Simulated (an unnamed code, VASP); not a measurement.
**BAs in two plane-wave programs**

Wanted: the spread between two codes on one cell, functional and k mesh.

Main program and level: unnamed code; plane waves, with VASP 6.6.1 beside it; zone-centre phonons at PBEsol with D3(BJ).

**1. Set-up**

The structure is cubic, space group F-43m (No. 216). The conventional cell has a = 4.742 Å, b = 4.742 Å, c = 4.742 Å, α = 90.00°, β = 90.00°, γ = 90.00°. As has 4 B at 2.05 Å nearest. Nearest to B lie 4 As at 2.05 Å. Farther neighbours are not listed.

**2. The unnamed code: zone-centre phonons, PBEsol with D3(BJ)**

The unnamed code runs on its default PAW (the set named soft_2) files.

Second derivatives magnify differences that forces hide, and they need a tight electronic threshold.

The input, input.yaml:

```yaml
crystal:
  lattice:
    - [0.0, 2.3708412313, 2.3708412313]
    - [2.3708412313, 0.0, 2.3708412313]
    - [2.3708412313, 2.3708412313, 0.0]
  atoms:
    - { symbol: As, position: [0.75, 0.75, 0.75] }
    - { symbol: B, position: [0.0, 0.0, 0.0] }
hamiltonian:
  xc: pbesol
  pseudopotentials: { kind: paw }
  dispersion: d3bj
kpoints:
  mp_grid: { grid: [8, 8, 8] }
scf:
  occupations: { method: gaussian, width: 0.03 }
phonons:
  method: dfpt
  qpoints: [[0, 0, 0]]
```

Run with:

```console
$ dft run input.yaml --threads 4 --pin off --max-ram 9216MiB --backend cpu --events-out ev --progress --plain --runs-dir out
```

Numbers of over 12 decimals in the logs are rounded to 6 here.

The program printed:

```text
zone centre: on kpoints.mp_grid the ground state, and the responses unless they are solved on pairs of k-points, stand on 59 of the mesh's 512 k-points, reduced under 8 symmetry operations, with k and −k counted as one. Each operation leaves every solved displacement unchanged or reverses it
Engine: dft, aarch64-unknown-linux-gnu
Pseudopotentials: kind: paw
Pseudopotential: As, paw, valence charge 15, recommended cutoff 420 eV (normal), As.paw
Pseudopotential: B, paw, valence charge 3, recommended cutoff 420 eV (normal), B.paw
Functional definition: PBEsol
  exchange = pbesol_x
  correlation = pbesol_c
Crystal: 2 atoms, lattice volume = 26.652 Å³
Basis set: ecut = 420 eV, 531 PW (Γ), exchange–correlation on 48×48×48 points (8 copies of the dense FFT grid, shifted against one another)
Bands: 13, of which v1, the nominal top of the filled ones, is band 9 counted from 1 (8 counted from 0)
Symmetry: 24 space group operations
k-points: 59 of 512 (irreducible under 8 space group operations, time reversal used)
Non-local potential: As, projectors of the file, l = 0: 2, l = 1: 2, l = 2: 3, l = 3: 1
Non-local potential: B, projectors of the file, l = 0: 2, l = 1: 2, l = 2: 1
PAW form: soft (Blöchl's): semilocal exchange-correlation on the pseudo side does not see the compensation charge
PAW frozen core: As, regenerated for the run's functional, and the local potential with it (the file was generated under x = pbe(κ = 0.804, μ = 0.219515), c = pbe(β = 0.066725))
PAW frozen core: B, regenerated for the run's functional, and the local potential with it (the file was generated under x = pbe(κ = 0.804, μ = 0.219515), c = pbe(β = 0.066725))
PAW one-centre angular grid: As, 590 points (default); XC on 64 Gauss nodes
PAW one-centre angular grid: B, 110 points (default); XC on 64 Gauss nodes
Initial density: superposition of atomic densities (neutral atoms: chi_scale 0, normalization atom), corrected by the library's trained network
Initial wavefunctions: pseudopotential atomic-orbital guess
Functional: x = pbesol(κ = 0.804, μ = 0.123457), c = pbesol(β = 0.046)
SCF iter   1: F=—  HF=-4966.324852 eV  |F-HF|=—  |Δ(HF+E_count)|=         —  Δρ=4.76e-3  dr2=8.15e-3  ethr=1.77e-3  ⟨swp⟩=5.8  Hψ=4311  notcnv=0
preconditioner: auto → none  [insulator: Δε(μ)=1.054 eV  Ē_g=12.557 eV  σ=0.030 eV  W_gap=1.00  n_scr=8 (ndim 8)  ℏωp=20.3 eV  f_vac=0.000  D(μ)=0.00/eV (n_scr^D=0)  ε∞_Penn≈3.6]
SCF iter   2: F=—  HF=-4966.322248 eV  |F-HF|=—  |Δ(HF+E_count)|=   2.60e-3  Δρ=9.56e-4  dr2=2.75e-4  ethr=4.53e-5  ⟨swp⟩=2.1  Hψ=1525  notcnv=0
SCF iter   3: F=—  HF=-4966.322168 eV  |F-HF|=—  |Δ(HF+E_count)|=   7.97e-5  Δρ=3.80e-4  dr2=2.56e-5  ethr=1.53e-6  ⟨swp⟩=2.0  Hψ=1298  notcnv=0
SCF iter   4: F=—  HF=-4966.322179 eV  |F-HF|=—  |Δ(HF+E_count)|=   1.12e-5  Δρ=1.65e-4  dr2=3.74e-6  ethr=1.42e-7  ⟨swp⟩=1.9  Hψ=966  notcnv=0
SCF iter   5: F=—  HF=-4966.322183 eV  |F-HF|=—  |Δ(HF+E_count)|=   3.59e-6  Δρ=2.47e-5  dr2=7.03e-8  ethr=2.08e-8  ⟨swp⟩=2.0  Hψ=990  notcnv=0
SCF iter   6: F=—  HF=-4966.322184 eV  |F-HF|=—  |Δ(HF+E_count)|=   6.27e-7  Δρ=1.35e-6  dr2=2.30e-10  ethr=3.91e-10  ⟨swp⟩=2.0  Hψ=1003  notcnv=0
SCF iter   7: F=-4966.322184 eV  HF=-4966.322184 eV  |F-HF|=0.00e0  |Δ(HF+E_count)|=  4.64e-10  Δρ=7.05e-8  dr2=5.07e-13  ethr=1.00e-12  ⟨swp⟩=5.4  Hψ=3086  notcnv=0
SCF 1 converged in 7 iterations: F = -4966.322184 eV  dr2 = 5.07e-13
  greatest PAW one-centre occupation: 0.999 electrons in one spin orbital (limit 2), on the As atom at site 0 (counted from 0), in its partial waves of l = 2
DFPT response loops at Γ: preconditioner auto → none (the input reference at scf.mixing.eps_inf says where Resta's filter doesn't serve); β = 0.50; Broyden in place of MSR1
SCF converged after 7 iterations
Free energy (F): -4966.322184 eV
Harris-Foulkes:  -4966.322184 eV  (|F-HF|=0.00e0)
Internal energy: -4966.322184 eV  (E = F + TS)
E sigma→0 (E₀):  -4966.322184 eV
Fermi energy:    11.933754 eV
--- Per-component energies (eV) ---
  E_band       = -206.760958
  E_kinetic    = 152.844568
  E_local      = -1676.815394  (includes V_loc(G=0)·N_el)
  E_nonlocal   = -655.449764
  E_hartree    = 932.389331
  E_xc         = -111.044711
  E_vxc        = -117.956704  (∫ρ·V_xc dr)
  E_paw        = -1870.037889  (= ΣΔE_a)
  E_vpaw       = 225.837669  (= ΣTr[D̂ρ^β])
  E_aug_tail   = 0.000008  (compensation charges beyond the density's cutoff)
  E_ewald      = -1738.629110
  E_disp       = -0.560361  (pairwise vdW)
  E_core_change = 0.981140  (= ΣΔE_core)
  E_smearing   = -0.000000  (= −TS)
  E_closure    = -0.000000  (closes the sum)
  Σ components = -4966.322184   (vs F -4966.322184, Δ=0.00e0)
--- Band table (eV; the first three rows and the last of 59) ---
  k-point 0: bands = [... 5 lower, -4.2482, 11.3940, 11.3940, 11.3940, 14.6653, 14.6653, 14.6653, 16.3366]
  k-point 1: bands = [... 5 lower, -3.9863, 9.3954, 10.9415, 10.9415, 14.8333, 15.2597, 15.2597, 17.5486]
  k-point 2: bands = [... 5 lower, -3.2224, 6.3631, 10.2141, 10.2141, 14.5311, 16.0658, 16.0658, 19.3973]
  k-point 58: bands = [... 5 lower, 0.2259, 3.2574, 5.7203, 6.0226, 16.5851, 17.4228, 18.1234, 18.5481]
--- Phonons (Γ-DFPT): 2 representative perturbations + reference, on 59 of 512 k-points (Σ response iterations 6) ---
  k mesh reduced under 8 symmetry operations, with k and −k counted as one. Each operation leaves every solved displacement unchanged or reverses it
  ASR residual: 9.582e-6 → 0.000e0 eV/Å²; symmetrization residual: 4.582e-7 eV/Å²
  pairwise dispersion correction: d3bj (s6 = 1.0, s8 = 2.9491, a1 = 0.4466, a2_bohr = 6.1742), with the weights of each atom's references fixed at the reference crystal's, and the forces and stress that the weights' published response gives there kept as a pressure on the atom's counted neighbours (hamiltonian.dispersion)
  ASR residual per site (eV/Å²): 9.58e-6 4.62e-6
  Γ frequencies (cm⁻¹): 0.00 0.00 0.00 702.34 702.34 702.34
  non-analytic LO–TO correction: not included (Born effective charges unavailable; polar crystals: no LO–TO splitting at Γ)
--- Phonons (arbitrary-q DFPT): 1 explicit q-point ---
  q = [0, 0, 0] (of the zone-centre solve; hermiticity 5.35e-8, symmetrization 7.11e-14): -0.00 -0.00 0.00 702.34 702.34 702.34
  sum rule: each row above includes the acoustic sum rule's correction from the zone centre's row sums; it moved no ω² by more than (0.34 cm⁻¹)²
```

Wall time 3.2 s (4 threads of Arm Neoverse N1, shared host); peak memory 0.37 GiB.

**3. VASP: zone-centre phonons, PBEsol with D3(BJ)**

The same cell, functional, mesh and smearing now go to VASP, with its own data sets and cutoff.

Lines of VASP's logs that name or quote its potential files are left out.

The input, INCAR:

```
SYSTEM = BAs
PREC = Accurate
ENCUT = 450
EDIFF = 1E-08
NELM = 100
ISMEAR = 0
SIGMA = 0.03
LREAL = .FALSE.
ALGO = Normal
GGA = PS
IVDW = 12
NBANDS = 10
LORBIT = 11
LWAVE = .FALSE.
LCHARG = .FALSE.
KPAR = 2
IBRION = 6
NFREE = 2
POTIM = 0.015
NSW = 1
ISIF = 2
```

The input, POSCAR:

```
BAs
1.0
    0.0000000000      2.3708412313      2.3708412313
    2.3708412313      0.0000000000      2.3708412313
    2.3708412313      2.3708412313      0.0000000000
As B
1 1
Direct
    0.7500000000      0.7500000000      0.7500000000
    0.0000000000      0.0000000000      0.0000000000
```

The input, KPOINTS:

```
Automatic mesh
0
Gamma
8 8 8
0 0 0
```

The projector-augmented-wave data sets are As and B (PBE family, release 64).

Run with:

```console
$ mpirun -np 2 vasp_std
```

The program printed:

```text
[banner, memory and clock lines left out]
running    2 mpi-ranks, on    1 nodes
 distrk:  each k-point on    1 cores,    2 groups
 distr:  one band on    1 cores,    1 groups

 POSCAR found type information on POSCAR AsB
 POSCAR found :  2 types and       2 ions
|                                                                             |
|               ----> ADVICE to this user running VASP <----                  |
|                                                                             |
|     You enforced a specific xc type in the INCAR file but a different       |
|     [... a line on the potential file left out ...]
|     I HOPE YOU KNOW WHAT YOU ARE DOING!                                     |
|                                                                             |

 LDA part: xc-table for (Slater+PW92), standard interpolation
 POSCAR, INCAR and KPOINTS ok, starting setup
 FFT: planning ... GRIDC
 FFT: planning ... GRID_SOFT
 FFT: planning ... GRID
 WAVECAR not read
 entering main loop
       N       E                     dE             d eps       ncg     rms          rms(c)
DAV:   1     0.928869737951E+01    0.92887E+01   -0.34809E+03   580   0.635E+02
DAV:   2    -0.122761026137E+02   -0.21565E+02   -0.20887E+02   794   0.994E+01
DAV:   3    -0.128445068412E+02   -0.56840E+00   -0.56751E+00   678   0.162E+01
DAV:   4    -0.128458867291E+02   -0.13799E-02   -0.13798E-02   726   0.927E-01
DAV:   5    -0.128458885636E+02   -0.18345E-05   -0.18348E-05   684   0.307E-02    0.499E+00
DAV:   6    -0.122747920420E+02    0.57110E+00   -0.14695E+00   622   0.528E+00    0.247E+00
DAV:   7    -0.122007901598E+02    0.74002E-01   -0.20270E-01   696   0.233E+00    0.942E-01
DAV:   8    -0.121912812894E+02    0.95089E-02   -0.19916E-02   630   0.811E-01    0.955E-02
DAV:   9    -0.121914089657E+02   -0.12768E-03   -0.62991E-04   652   0.165E-01    0.538E-02
DAV:  10    -0.121914665697E+02   -0.57604E-04   -0.96308E-05   626   0.605E-02    0.114E-02
DAV:  11    -0.121914690250E+02   -0.24553E-05   -0.18575E-06   716   0.107E-02    0.104E-02
DAV:  12    -0.121914687834E+02    0.24159E-06   -0.11056E-06   650   0.545E-03    0.283E-03
DAV:  13    -0.121914688236E+02   -0.40205E-07   -0.34431E-08   702   0.139E-03    0.128E-03
DAV:  14    -0.121914688810E+02   -0.57389E-07   -0.73933E-09   410   0.473E-04    0.967E-05
DAV:  15    -0.121914688815E+02   -0.54177E-09   -0.32064E-10   356   0.157E-04
   1 F= -.12751681E+02 E0= -.12751681E+02  d E =-.379877E-11
[...]
2 F= -.12749719E+02 E0= -.12749719E+02  d E =-.784082E-11
[...]
3 F= -.12749719E+02 E0= -.12749719E+02  d E =-.782137E-11
[...]
4 F= -.12749719E+02 E0= -.12749719E+02  d E =-.779733E-11
 Finite differences progress:
  Degree of freedom:   2/  2
  Displacement:        1/  2
  Total:               3/  4
 bond charge predicted
       N       E                     dE             d eps       ncg     rms          rms(c)
DAV:   1    -0.121898749786E+02   -0.36942E-03   -0.50211E-01  1912   0.472E+00    0.151E-01
DAV:   2    -0.121896824658E+02    0.19251E-03   -0.39081E-03  2292   0.439E-01    0.781E-02
DAV:   3    -0.121895028841E+02    0.17958E-03   -0.61197E-04  2232   0.139E-01    0.111E-02
DAV:   4    -0.121895054120E+02   -0.25279E-05   -0.28580E-05  2190   0.393E-02    0.650E-03
DAV:   5    -0.121895055627E+02   -0.15066E-06   -0.71256E-07  2302   0.606E-03    0.579E-04
DAV:   6    -0.121895055617E+02    0.95037E-09   -0.32086E-08  2208   0.116E-03
   5 F= -.12749719E+02 E0= -.12749719E+02  d E =-.775713E-11
 Finite differences progress:
  Degree of freedom:   2/  2
  Displacement:        2/  2
  Total:               4/  4
```

OUTCAR, selected parts (step 3):

```text
ion  position               nearest neighbor table
   1  0.750  0.750  0.750-   2 2.05   2 2.05   2 2.05   2 2.05
   2  0.000  0.000  0.000-   1 2.05   1 2.05   1 2.05   1 2.05

  LATTYP: Found a face centered cubic cell.
 ALAT       =     4.7416824626

 Subroutine GETGRP returns: Found 24 space group operations
 (whereof 24 operations were pure point group operations)

The static configuration has the point symmetry T_d .

 Found     29 irreducible k-points:

   k-points           NKPTS =     29   k-points in BZ     NKDIM =     29   number of bands    NBANDS=     10

   dimension x,y,z NGX =    24 NGY =   24 NGZ =   24
   dimension x,y,z NGXF=    48 NGYF=   48 NGZF=   48

   ENCUT  =  450.0 eV  33.07 Ry    5.75 a.u.   5.80  5.80  5.80*2*pi/ulx,y,z

   NELECT =       8.0000    total number of electrons

 k-points in reciprocal lattice and weights: Automatic mesh
   0.00000000  0.00000000  0.00000000       0.002
   0.12500000  0.00000000  0.00000000       0.016
   0.25000000  0.00000000  0.00000000       0.016
   0.37500000  0.00000000  0.00000000       0.016
   0.50000000  0.00000000  0.00000000       0.008
   0.12500000  0.12500000  0.00000000       0.012
   0.25000000  0.12500000  0.00000000       0.047
   0.37500000  0.12500000  0.00000000       0.047
   0.50000000  0.12500000  0.00000000       0.047
[...]
-0.37500000  0.50000000  0.12500000       0.023
  -0.25000000  0.50000000  0.25000000       0.012

 Edisp (eV)   -0.56021

 average (electrostatic) potential at core
       1 -48.3539       2 -26.6369

 E-fermi :   6.5189

 k-point     1 :       0.0000    0.0000    0.0000
  band No.  band energies     occupation
      1      -9.3513      2.00000
      2       6.1879      2.00000
      3       6.2959      2.00000
      4       6.4016      2.00000
      5       9.4742      0.00000
      6       9.5549      0.00000
      7       9.6386      0.00000
      8      11.2579      0.00000
      9      15.7494      0.00000
    ...

 k-point     2 :       0.1250    0.0000    0.0000
  band No.  band energies     occupation
      1      -9.0892      2.00000
      2       4.2509      2.00000
      3       5.8045      2.00000
      4       5.9269      2.00000
      5       9.7509      0.00000
      6      10.0856      0.00000
      7      10.1957      0.00000
      8      12.4591      0.00000
      9      16.7364      0.00000
    ...

 k-point     3 :       0.2500    0.0000    0.0000
  band No.  band energies     occupation
      1      -8.3240      2.00000
      2       1.2263      2.00000
      3       5.0692      2.00000
      4       5.1815      2.00000
      5       9.4475      0.00000
      6      10.8937      0.00000
      7      11.0306      0.00000
      8      14.2922      0.00000
      9      17.4946      0.00000
    ...

 Edisp (eV)   -0.56021

  Total       0.00073     0.00463     0.00463     0.00000     0.12914     0.00000
  in kB       0.04383     0.27808     0.27808     0.00000     7.76305     0.00000
  external pressure =        0.20 kB  Pullay stress =        0.00 kB

  energy-cutoff  :      450.00
  volume of cell :       26.65
      direct lattice vectors                 reciprocal lattice vectors
     0.000000000  2.370841231  2.370841231    -0.210895607  0.210895607  0.210895607
     2.370841231  0.000000000  2.370841231     0.210895607 -0.210895607  0.210895607
     2.370841231  2.370841231  0.000000000     0.210895607  0.210895607 -0.210895607

 POSITION                                       TOTAL-FORCE (eV/Angst)
 -----------------------------------------------------------------------------------
      3.55626      3.55626      3.55626        -0.261536      0.000000      0.000000
     -0.01500      0.00000      0.00000         0.261536     -0.000000     -0.000000
 -----------------------------------------------------------------------------------
    total drift:                                0.000040     -0.000000     -0.000000

  FREE ENERGIE OF THE ION-ELECTRON SYSTEM (eV)
  ---------------------------------------------------
  free  energy   TOTEN  =       -12.7497194303 eV

  energy  without entropy=      -12.7497194303  energy(sigma->0) =      -12.74971943

 Eigenvectors and eigenvalues of the dynamical matrix
 ----------------------------------------------------

   1 f  =   21.237613 THz   133.439857 2PiTHz  708.410513 cm-1    87.831670 meV
             X         Y         Z           dx          dy          dz
      3.556262  3.556262  3.556262    -0.350852    0.054862   -0.000000
      0.000000  0.000000  0.000000     0.923599   -0.144422   -0.000000

   2 f  =   21.237613 THz   133.439857 2PiTHz  708.410513 cm-1    87.831670 meV
             X         Y         Z           dx          dy          dz
      3.556262  3.556262  3.556262     0.000000    0.000000   -0.355116
      0.000000  0.000000  0.000000     0.000000    0.000000    0.934822

   3 f  =   21.237613 THz   133.439857 2PiTHz  708.410513 cm-1    87.831670 meV
             X         Y         Z           dx          dy          dz
      3.556262  3.556262  3.556262     0.054862    0.350852    0.000000
      0.000000  0.000000  0.000000    -0.144422   -0.923599    0.000000

   4 f/i=    0.000209 THz     0.001316 2PiTHz    0.006986 cm-1     0.000866 meV
             X         Y         Z           dx          dy          dz
      3.556262  3.556262  3.556262    -0.101908   -0.894153    0.252978
      0.000000  0.000000  0.000000    -0.038712   -0.339667    0.096100

   5 f/i=    0.000209 THz     0.001316 2PiTHz    0.006986 cm-1     0.000866 meV
             X         Y         Z           dx          dy          dz
      3.556262  3.556262  3.556262     0.072031    0.246128    0.898958
      0.000000  0.000000  0.000000     0.027363    0.093498    0.341492

   6 f/i=    0.000209 THz     0.001316 2PiTHz    0.006986 cm-1     0.000866 meV
             X         Y         Z           dx          dy          dz
      3.556262  3.556262  3.556262    -0.926455    0.117491    0.042066
      0.000000  0.000000  0.000000    -0.351937    0.044632    0.015980

 ELASTIC MODULI CONTR FROM IONIC RELAXATION (kBar)
 Direction    XX          YY          ZZ          XY          YZ          ZX
 --------------------------------------------------------------------------------
 XX          -0.0000      0.0000      0.0000      0.0000     -0.0000      0.0000
 YY           0.0000     -0.0000     -0.0000      0.0000      0.0000      0.0000
 ZZ           0.0000     -0.0000     -0.0000     -0.0000      0.0000      0.0000
 XY           0.0000      0.0000     -0.0000   -255.0624      0.0000      0.0000
 YZ          -0.0000      0.0000      0.0000      0.0000   -255.0624      0.0000
 ZX           0.0000      0.0000      0.0000      0.0000      0.0000   -255.0624
 --------------------------------------------------------------------------------

 total charge
# of ion       s       p       d       tot
------------------------------------------
    1        1.175   1.684   0.092   2.950
    2        0.658   1.195   0.000   1.852
--------------------------------------------------
tot          1.832   2.878   0.092   4.802

[... 3 further parts left out ...]
```

The last energy, forces, stress and levels in OUTCAR belong to the last displaced cell, not to the cell of POSCAR.

**4. Comparison**

Known differences besides the PAW data sets themselves: the data sets hold 18 valence electrons in the unnamed code (default PAW (the set named soft_2) files) and 8 in VASP; the cutoff is 420 eV in the unnamed code and 450 eV in VASP; the unnamed code makes its cores anew for this functional, VASP keeps those of its PBE data sets; VASP leaves aspherical gradient terms in its spheres out (LASPH is not set), the unnamed code keeps them; the unnamed code takes the dispersion share of the force constants at frozen C6 weights, VASP differentiates the full forces; VASP uses finite displacements, the unnamed code perturbation theory. Total energies have different zeros and are not compared.

The two programs side by side:

```tsv
quantity	unnamed code	VASP	difference
mode 4 to 6 (cm⁻¹)	702.3	708.4	-0.86 %
```

**5. Results**

```
difference in mode 4 to 6 (zone-centre phonons, PBEsol with D3(BJ)) : -0.86 %
```

**Reading.** The difference in mode 4 to 6 is -0.86 % (zone-centre phonons, PBEsol with D3(BJ)), within the 3 % picked in this series as the mark of a large difference. Differences of this kind measure data sets and numerical settings, not the functional's error against experiment.

[Lines on the potential files, build, host, timing and source positions are cut from VASP's logs without a mark.]

[Logs are printed without paths, hosts, clocks, repeated set-up lines and the standing remarks that a program may print on its own settings, such as how far it seeks lower states.]

[Hosts, paths, dates, database ids (printed as entryN), source tags and the programs' standing remarks are cut or masked in the printed files.]
